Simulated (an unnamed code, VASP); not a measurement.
# Cross-check of SnC2 between VASP and the unnamed code

One calculation is typed for both programs; each brings its own data sets and cutoff. How far apart do they land? The cell is invented: As first built, before any earlier steps moved the atoms: it takes the CaC2 structure with some of its atoms replaced by other elements, volume scaled by an estimate. It may not be a known or stable phase. The cell comes out of the VASP series on this material, whose earlier steps may have relaxed, scaled or displaced it; both programs get it as it stands.

Method: plane waves, with VASP 6.6.1 beside it; band structure at PBE, band structure at LDA and band structure at r2SCAN, in the unnamed code.

## 1. The structure

It takes space group R-3m (No. 166, trigonal). The conventional cell has a = 3.476 Å, b = 3.476 Å, c = 11.752 Å, α = 90.00°, β = 90.00°, γ = 120.00°. Nearest to Sn lie 6 C at 2.39 Å. Nearest to C lie 1 C at 1.33 Å and 3 Sn at 2.39 Å. As first built, before any earlier steps moved the atoms: sites of the CaC2 structure (space group 166) filled with other elements, volume scaled by an estimate. Farther neighbours are not listed.

As a file:

```xyz
3
Lattice="1.7381 1.0035 3.9172 -1.7381 1.0035 3.9172 0.0000 -2.0070 3.9172" Properties=species:S:1:pos:R:3 pbc="T T T"
Sn    0.0000    0.0000    0.0000
C     0.0000    0.0000    6.5386
C     0.0000    0.0000    5.2130
```

## 2. VASP: band structure, PBE

The same path points are solved in both programs, so levels can be compared one by one.

Lines of VASP's logs that name or quote its potential files are left out.

The input, INCAR:

```
SYSTEM = SnC2
PREC = Accurate
ENCUT = 520
EDIFF = 1E-06
NELM = 100
ISMEAR = 0
SIGMA = 0.02
LREAL = .FALSE.
ALGO = Normal
GGA = PE
LORBIT = 11
LWAVE = .FALSE.
LCHARG = .FALSE.
KPAR = 4
```

The input, POSCAR:

```
SnC2
1.0
    1.7380881437      1.0034856749      3.9172199619
   -1.7380881437      1.0034856749      3.9172199619
    0.0000000000     -2.0069713498      3.9172199619
Sn C
1 2
Direct
    0.0000000000      0.0000000000      0.0000000000
    0.5564020805      0.5564020805      0.5564020805
    0.4435979195      0.4435979195      0.4435979195
```

The input, KPOINTS:

```
Automatic mesh
0
Gamma
5 5 5
0 0 0
```

The input, KPOINTS_OPT:

```
Line mode
16
Line-mode
Reciprocal
  0.00000000   0.00000000   0.00000000 GAMMA
  0.50000000   0.00000000   0.00000000 L

  0.50000000   0.00000000   0.00000000 L
  0.50000000   0.21041638  -0.21041638 B1

  0.78958362   0.50000000   0.21041638 B
  0.50000000   0.50000000   0.50000000 Z

  0.50000000   0.50000000   0.50000000 Z
  0.00000000   0.00000000   0.00000000 GAMMA

  0.00000000   0.00000000   0.00000000 GAMMA
  0.35520819   0.00000000  -0.35520819 X

  0.64479181   0.35520819   0.00000000 Q
  0.50000000   0.50000000   0.00000000 F

  0.50000000   0.50000000   0.00000000 F
  0.64479181   0.64479181   0.21041638 P1

  0.64479181   0.64479181   0.21041638 P1
  0.50000000   0.50000000   0.50000000 Z

  0.50000000   0.00000000   0.00000000 L
  0.78958362   0.35520819   0.35520819 P
```

The projector-augmented-wave data sets are Sn_d and C (PBE family, release 64).

The run is started by

```
mpirun -np 4 vasp_std
```

Numbers of over 12 decimals in the logs are rounded to 6 here.

The program printed:

```text
[banner, memory and clock lines left out]
running    4 mpi-ranks, on    1 nodes
 distrk:  each k-point on    1 cores,    4 groups
 distr:  one band on    1 cores,    1 groups

 POSCAR found type information on POSCAR SnC
 POSCAR found :  2 types and       3 ions
 LDA part: xc-table for (Slater+PW92), standard interpolation
 POSCAR, INCAR and KPOINTS ok, starting setup
 FFT: planning ... GRIDC
 FFT: planning ... GRID_SOFT
 FFT: planning ... GRID
 WAVECAR not read
 entering main loop
       N       E                     dE             d eps       ncg     rms          rms(c)
DAV:   1     0.154326211541E+03    0.15433E+03   -0.11624E+04   570   0.204E+03
DAV:   2    -0.754412274156E+01   -0.16187E+03   -0.15966E+03   633   0.440E+02
DAV:   3    -0.212936885242E+02   -0.13750E+02   -0.13663E+02   738   0.112E+02
DAV:   4    -0.216424839205E+02   -0.34880E+00   -0.34861E+00   647   0.195E+01
DAV:   5    -0.216536091964E+02   -0.11125E-01   -0.11124E-01   868   0.336E+00    0.768E+00
DAV:   6    -0.193739296975E+02    0.22797E+01   -0.68658E+00   780   0.261E+01    0.349E+00
DAV:   7    -0.193251996932E+02    0.48730E-01   -0.82630E-01   759   0.579E+00    0.168E+00
DAV:   8    -0.193204233100E+02    0.47764E-02   -0.58240E-02   703   0.292E+00    0.354E-01
DAV:   9    -0.193204713741E+02   -0.48064E-04   -0.73042E-03   770   0.913E-01    0.903E-02
DAV:  10    -0.193206159223E+02   -0.14455E-03   -0.91359E-04   710   0.338E-01    0.442E-02
DAV:  11    -0.193206530020E+02   -0.37080E-04   -0.94167E-05   783   0.100E-01    0.173E-02
DAV:  12    -0.193206592656E+02   -0.62636E-05   -0.15551E-05   647   0.587E-02    0.369E-03
DAV:  13    -0.193206591923E+02    0.73302E-07   -0.64329E-07   551   0.918E-03
   1 F= -.19320659E+02 E0= -.19320450E+02  d E =-.417959E-03
 Start KPOINTS_OPT (optional k-point list driver)
k-point batch [1-19\144]
       N       E                     dE             ncg
DAV:   1     0.832628635029E+03   -0.72295E+04      584
DAV:   2    -0.209170289300E+04   -0.29243E+04      619
DAV:   3    -0.235095198784E+04   -0.25925E+03      689
DAV:   4    -0.235831318126E+04   -0.73612E+01      689
DAV:   5    -0.235851974762E+04   -0.20657E+00      818
DAV:   6    -0.235852484468E+04   -0.50971E-02      765
DAV:   7    -0.235852500072E+04   -0.15604E-03      856
DAV:   8    -0.235852500164E+04   -0.91889E-06      624
[...]
k-point batch [134-144\144]
       N       E                     dE             ncg
DAV:   1     0.576718586592E+04   -0.87705E+04      330
DAV:   2     0.411937424218E+04   -0.16478E+04      407
DAV:   3     0.400819118595E+04   -0.11118E+03      400
DAV:   4     0.400527519385E+04   -0.29160E+01      414
DAV:   5     0.400518931915E+04   -0.85875E-01      424
DAV:   6     0.400518517241E+04   -0.41467E-02      485
DAV:   7     0.400518514952E+04   -0.22890E-04      452
DAV:   8     0.400518514920E+04   -0.31777E-06      333
```

OUTCAR, selected parts (step 2):

```text
ion  position               nearest neighbor table
   1  0.000  0.000  0.000-   2 2.39   2 2.39   3 2.39   3 2.39   2 2.39   3 2.39
   2  0.556  0.556  0.556-   3 1.33   1 2.39   1 2.39   1 2.39
   3  0.444  0.444  0.444-   2 1.33   1 2.39   1 2.39   1 2.39

  LATTYP: Found a trigonal (rhomboedric) cell.
 ALAT       =     4.4014254651
 COS(alpha) =     0.6881204519

 Subroutine GETGRP returns: Found 12 space group operations
 (whereof 12 operations were pure point group operations)

The static configuration has the point symmetry D_3d.

 Found     19 irreducible k-points:

   k-points           NKPTS =     19   k-points in BZ     NKDIM =     19   number of bands    NBANDS=     15

   dimension x,y,z NGX =    36 NGY =   36 NGZ =   36
   dimension x,y,z NGXF=    72 NGYF=   72 NGZF=   72

   ENCUT  =  520.0 eV  38.22 Ry    6.18 a.u.   8.18  8.18  8.18*2*pi/ulx,y,z

   NELECT =      22.0000    total number of electrons

 k-points in reciprocal lattice and weights: Automatic mesh
   0.00000000  0.00000000  0.00000000       0.008
   0.20000000  0.00000000  0.00000000       0.048
   0.40000000 -0.00000000 -0.00000000       0.048
   0.20000000  0.20000000  0.00000000       0.048
   0.40000000  0.20000000 -0.00000000       0.096
  -0.40000000  0.20000000  0.00000000       0.096
  -0.20000000  0.20000000  0.00000000       0.048
   0.40000000  0.40000000 -0.00000000       0.048
  -0.40000000  0.40000000  0.00000000       0.048
[...]
0.40000000  0.40000000  0.40000000       0.016
  -0.40000000  0.40000000  0.40000000       0.048

 average (electrostatic) potential at core
       1 -99.6269       2 -47.4272       3 -47.4272

 E-fermi :   7.0167

 k-point     1 :       0.0000    0.0000    0.0000
  band No.  band energies     occupation
    ...
      6      -8.1542      2.00000
      7      -1.2558      2.00000
      8       0.4530      2.00000
      9       4.7219      2.00000
     10       4.7219      2.00000
     11      10.5365      0.00000
     12      10.5365      0.00000
     13      10.8124      0.00000
     14      12.7194      0.00000
     15      14.2922      0.00000

 k-point     2 :       0.2000    0.0000    0.0000
  band No.  band energies     occupation
    ...
      6      -7.7674      2.00000
      7      -1.4056      2.00000
      8       1.0780      2.00000
      9       3.6166      2.00000
     10       4.6857      2.00000
     11       8.3301      0.00000
     12       8.9806      0.00000
     13      10.3130      0.00000
     14      13.0529      0.00000
     15      15.5129      0.00000

 k-point     3 :       0.4000   -0.0000   -0.0000
  band No.  band energies     occupation
    ...
      7      -1.5194      2.00000
      8       1.6822      2.00000
      9       2.1603      2.00000
     10       4.7197      2.00000
     11       6.7701      2.00000
     12       7.3614      0.00000
     13       8.9360      0.00000
     14      12.3116      0.00000
     15      15.2581      0.00000

  Total       -0.1111690     -0.1111690      0.3896433      0.0000000      0.0000000      0.0000000
  in kB       -4.3449220     -4.3449221     15.2287972      0.0000000      0.0000000      0.0000000
  external PRESSURE =       2.1796510 kB  Pullay stress =       0.0000000 kB

  energy-cutoff  :      520.00
  volume of cell :       40.99
      direct lattice vectors                 reciprocal lattice vectors
     1.738088144  1.003485675  3.917219962     0.287672407  0.166087739  0.085094362
    -1.738088144  1.003485675  3.917219962    -0.287672407  0.166087739  0.085094362
     0.000000000 -2.006971350  3.917219962     0.000000000 -0.332175478  0.085094362

 POSITION                                       TOTAL-FORCE (eV/Angst)
 -----------------------------------------------------------------------------------
      0.00000      0.00000      0.00000         0.000000      0.000000     -0.000000
      0.00000      0.00000      6.53865         0.000000      0.000000     -0.153172
      0.00000      0.00000      5.21301         0.000000      0.000000      0.153172
 -----------------------------------------------------------------------------------
    total drift:                               -0.000000     -0.000000     -0.000000

  FREE ENERGIE OF THE ION-ELECTRON SYSTEM (eV)
  ---------------------------------------------------
  free  energy   TOTEN  =       -19.3206591923 eV

  energy  without entropy=      -19.3202412329  energy(sigma->0) =      -19.32045021

 total charge
# of ion       s       p       d       tot
------------------------------------------
    1        1.156   0.980  10.105  12.241
    2        0.900   1.555   0.000   2.455
    3        0.900   1.555   0.000   2.455
--------------------------------------------------
tot          2.957   4.090  10.105  17.152

[... 3 further parts left out ...]
```

The run ends at a pressure of 0.22 GPa, with forces up to 0.15 eV/Å.

## 3. The unnamed code: band structure, PBE

The unnamed code runs on its default PAW (the set named soft_2) files.

The same cell, functional, mesh and smearing now go to the unnamed code, which takes its cutoff from its data sets.

The input, input.yaml:

```yaml
crystal:
  lattice:
    - [1.7380881437, 1.0034856749, 3.9172199619]
    - [-1.7380881437, 1.0034856749, 3.9172199619]
    - [0.0, -2.0069713498, 3.9172199619]
  atoms:
    - { symbol: Sn, position: [0.0, 0.0, 0.0] }
    - { symbol: C, position: [0.5564020805, 0.5564020805, 0.5564020805] }
    - { symbol: C, position: [0.4435979195, 0.4435979195, 0.4435979195] }
hamiltonian:
  xc: pbe
  pseudopotentials: { kind: paw }
kpoints:
  mp_grid: { grid: [5, 5, 5] }
  band_path:
    path:
      - [0.0, 0.0, 0.0]
      - [0.13333, 0.0, 0.0]
      - [0.3, 0.0, 0.0]
      - [0.46667, 0.0, 0.0]
      - [0.5, 0.04208, -0.04208]
      - [0.5, 0.11222, -0.11222]
      - [0.5, 0.18236, -0.18236]
      - [0.75097, 0.5, 0.24903]
      - [0.65444, 0.5, 0.34556]
      - [0.55792, 0.5, 0.44208]
      - [0.46667, 0.46667, 0.46667]
      - [0.3, 0.3, 0.3]
      - [0.13333, 0.13333, 0.13333]
      - [0.0, 0.0, 0.0]
      - [0.1184, 0.0, -0.1184]
      - [0.21312, 0.0, -0.21312]
      - [0.33153, 0.0, -0.33153]
      - [0.61583, 0.38417, 0.0]
      - [0.56757, 0.43243, 0.0]
      - [0.51931, 0.48069, 0.0]
      - [0.51931, 0.51931, 0.02806]
      - [0.56757, 0.56757, 0.09819]
      - [0.61583, 0.61583, 0.16833]
      - [0.63514, 0.63514, 0.22972]
      - [0.58688, 0.58688, 0.32625]
      - [0.53861, 0.53861, 0.42278]
      - [0.5, 0.0, 0.0]
      - [0.59653, 0.1184, 0.1184]
      - [0.69306, 0.23681, 0.23681]
      - [0.78958, 0.35521, 0.35521]
    npoints: 1
scf:
  occupations: { method: gaussian, width: 0.02 }
  n_extra_bands: 7
output:
  forces: true
  stress: true
  eigenvalues: true
  write_density: true
  write_potential: true
  elf: true
  volumetric_format: npy
```

The run is started by

```
dft run input.yaml --threads 2 --pin off --max-ram 4608MiB --backend cpu --events-out ev --progress --plain --runs-dir out
```

The program printed:

```text
scf.n_extra_bands = 7 over 11 filled bands (N_el = 22.0): the run solves 18 bands
Engine: dft, aarch64-unknown-linux-gnu
Pseudopotentials: kind: paw
Pseudopotential: Sn, paw, valence charge 14, recommended cutoff 420 eV (normal), Sn.paw
Pseudopotential: C, paw, valence charge 4, recommended cutoff 420 eV (normal), C.paw
Functional definition: PBE
  parameter kappa = 0.804
  parameter beta = 0.066725
  exchange = pbe_x(kappa = kappa, mu = beta*pi^2/3)
  correlation = pbe_c(beta = beta)
Crystal: 3 atoms, lattice volume = 40.993 Å³
Basis set: ecut = 420 eV, 793 PW (Γ), exchange–correlation on 60×60×60 points (8 copies of the dense FFT grid, shifted against one another)
Bands: 18, of which v1, the nominal top of the filled ones, is band 11 counted from 1 (10 counted from 0)
Symmetry: 12 space group operations
Space group: R-3m (ITA 166), of the structure as read, at distance tolerance 3.4e-5 Å
k-points: 19 of 125
Non-local potential: Sn, projectors of the file, l = 0: 2, l = 1: 2, l = 2: 2, l = 3: 2
Non-local potential: C, projectors of the file, l = 0: 2, l = 1: 2, l = 2: 1
PAW form: soft (Blöchl's): semilocal exchange-correlation on the pseudo side does not see the compensation charge
PAW one-centre angular grid: Sn, 590 points (default); XC on 64 Gauss nodes
PAW one-centre angular grid: C, 110 points (default); XC on 64 Gauss nodes
Initial density: superposition of atomic densities (neutral atoms: chi_scale 0, normalization atom), corrected by the library's trained network
Initial wavefunctions: pseudopotential atomic-orbital guess
Functional: x = pbe(κ = 0.804, μ = 0.219515), c = pbe(β = 0.066725)
SCF iter   1: F=—  HF=-6523.127226 eV  |F-HF|=—  |Δ(HF+E_count)|=         —  Δρ=2.86e-3  dr2=3.58e-3  ethr=1.77e-3  ⟨swp⟩=6.0  Hψ=1871  notcnv=0
preconditioner: auto → none  [insulator: Δε(μ)=0.375 eV  Ē_g=20.051 eV  σ=0.020 eV  W_gap=0.92  n_scr=14 (ndim 8)  ℏωp=27.2 eV  f_vac=0.001  D(μ)=2.09/eV (n_scr^D=20)  ε∞_Penn≈2.8]
SCF iter   2: F=—  HF=-6523.127563 eV  |F-HF|=—  |Δ(HF+E_count)|=   3.37e-4  Δρ=1.48e-3  dr2=6.85e-4  ethr=1.63e-5  ⟨swp⟩=2.9  Hψ=777  notcnv=0  defer=37
SCF iter   3: F=—  HF=-6523.128025 eV  |F-HF|=—  |Δ(HF+E_count)|=   4.62e-4  Δρ=3.21e-4  dr2=3.38e-5  ethr=3.11e-6  ⟨swp⟩=2.4  Hψ=587  notcnv=0  defer=37
SCF iter   4: F=—  HF=-6523.128008 eV  |F-HF|=—  |Δ(HF+E_count)|=   1.67e-5  Δρ=7.76e-5  dr2=1.13e-6  ethr=1.54e-7  ⟨swp⟩=2.0  Hψ=490  notcnv=0  defer=37
iter 5 did not close the SCF: its close was put off for the readings that it lacked (scf_convergence_deferred on its scf_iter line)
SCF iter   5: F=-6523.128011 eV  HF=-6523.128011 eV  |F-HF|=4.02e-10  |Δ(HF+E_count)|=   3.12e-6  Δρ=1.61e-5  dr2=7.10e-8  ethr=5.15e-9  ⟨swp⟩=2.0  Hψ=511  notcnv=0  defer=37
SCF iter   6: F=-6523.128012 eV  HF=-6523.128012 eV  |F-HF|=3.62e-10  |Δ(HF+E_count)|=   3.87e-8  Δρ=1.54e-6  dr2=8.22e-10  ethr=3.23e-10  ⟨swp⟩=9.8  Hψ=2212  notcnv=0
SCF 1 converged in 6 iterations: F = -6523.128012 eV  dr2 = 8.22e-10
  greatest PAW one-centre occupation: 0.992 electrons in one spin orbital (limit 2), on the Sn atom at site 0 (counted from 0), in its partial waves of l = 2
NSCF: frozen V_eff on 30 k-points
SCF converged after 6 iterations
Free energy (F): -6523.128012 eV
Harris-Foulkes:  -6523.128012 eV  (|F-HF|=3.62e-10)
Internal energy: -6523.127594 eV  (E = F + TS)
E sigma→0 (E₀):  -6523.127803 eV
Entropy (-TS):   -0.000417 eV (-0.139 meV/atom)
Fermi energy:    9.840417 eV
--- Per-component energies (eV) ---
  E_band       = -67.121080
  E_kinetic    = 360.344973
  E_local      = -1028.587287  (includes V_loc(G=0)·N_el)
  E_nonlocal   = 23.520059
  E_hartree    = 580.798106
  E_xc         = -476.479329
  E_vxc        = -212.417523  (∫ρ·V_xc dr)
  E_paw        = -4336.654022  (= ΣΔE_a)
  E_vpaw       = -371.576955  (= ΣTr[D̂ρ^β])
  E_aug_tail   = 0.000013  (compensation charges beyond the density's cutoff)
  E_ewald      = -1646.070107
  E_smearing   = -0.000417  (= −TS)
  E_closure    = 0.000000  (closes the sum)
  Σ components = -6523.128012   (vs F -6523.128012, Δ=0.00e0)
--- Forces (eV/Å), atoms counted from 1 ---
  atom   1  Sn    -0.00000000     0.00000000     0.00000000
  atom   2  C      0.00000000     0.00000000    -0.24922317
  atom   3  C     -0.00000000    -0.00000000     0.24922317
  max |Σ_I F_I| component: 3.70e-17 eV/Å
--- Stress (GPa, compression-positive) ---
       -0.389614      -0.000000      -0.000000
       -0.000000      -0.389614       0.000000
       -0.000000       0.000000       0.931494
  P = ⅓ Tr σ = 0.0508 GPa (0.508 kbar)
--- Band table (eV; the first three rows and the last of 19) ---
  k-point 0: bands = [... 7 lower, 3.2702, 7.5516, 7.5516, 13.3623, 13.3623, 13.6247, 15.5425, 17.1173, ... 3 higher]
  k-point 1: bands = [... 7 lower, 3.8941, 6.4403, 7.5153, 11.1559, 11.8060, 13.1331, 15.8753, 18.3348, ... 3 higher]
  k-point 2: bands = [... 7 lower, 4.4940, 4.9798, 7.5493, 9.5946, 10.1862, 11.7638, 15.1351, 18.0767, ... 3 higher]
  k-point 18: bands = [... 7 lower, 5.7655, 7.1487, 7.3584, 9.7925, 12.2854, 14.2389, 15.6182, 15.9179, ... 3 higher]
```

The job ended after 1.3 s (2 threads of Arm Neoverse V2, shared host; peak memory 0.29 GiB; 1.9 s of CPU time).

## 4. Differences

Known differences besides the PAW data sets themselves: the cutoff is 420 eV in the unnamed code and 520 eV in VASP; VASP leaves aspherical gradient terms in its spheres out (LASPH is not set), the unnamed code keeps them. Total energies have different zeros and are not compared.

Both answers:

```
      quantity  unnamed  VASP  difference
pressure (GPa)    0.05  0.22       -0.17
```

Forces (eV/Å; atoms numbered as in POSCAR):

```
atom       unnamed x, y, z          VASP x, y, z
 Sn1   0.000, 0.000, 0.000   0.000, 0.000, 0.000
  C2  0.000, 0.000, -0.249  0.000, 0.000, -0.153
  C3   0.000, 0.000, 0.249   0.000, 0.000, 0.153
```

The forces differ by 45 meV/Å r.m.s., which is 62.7 % of the r.m.s. force of 0.07 eV/Å (both taken over all components). Levels from 3 eV below to 2 eV above the Fermi level differ by 7 meV r.m.s. and 17 meV at most; each VASP level is matched to the nearest of the unnamed code, which flatters the figure a little. The unnamed code's pressure holds a Pulay correction of 0.30 GPa; VASP's holds none.

## 5. Further runs

The difference is large enough to ask for its cause, so further runs change the set-up of one program at a time, as the table lists.

```
                                        run  r.m.s. force difference (meV/Å)
                                   as above                               45
   unnamed's larger PAW set (cutoff 800 eV)                               47
norm-conserving potentials (cutoff 1116 eV)                               58
```

Wall times of the further runs, in the table's order: the unnamed code 2.3 s and the unnamed code 2.8 s, on 2 threads of Arm Neoverse V2, shared host.

[end of part 1 of 2]

[Lines on the potential files, build, host, timing and source positions are cut from VASP's logs without a mark.]

[Logs are printed without paths, hosts, clocks, repeated set-up lines and the standing remarks that a program may print on its own settings, such as how far it seeks lower states.]

[Hosts, paths, dates, database ids (printed as entryN), source tags and the programs' standing remarks are cut or masked in the printed files.]
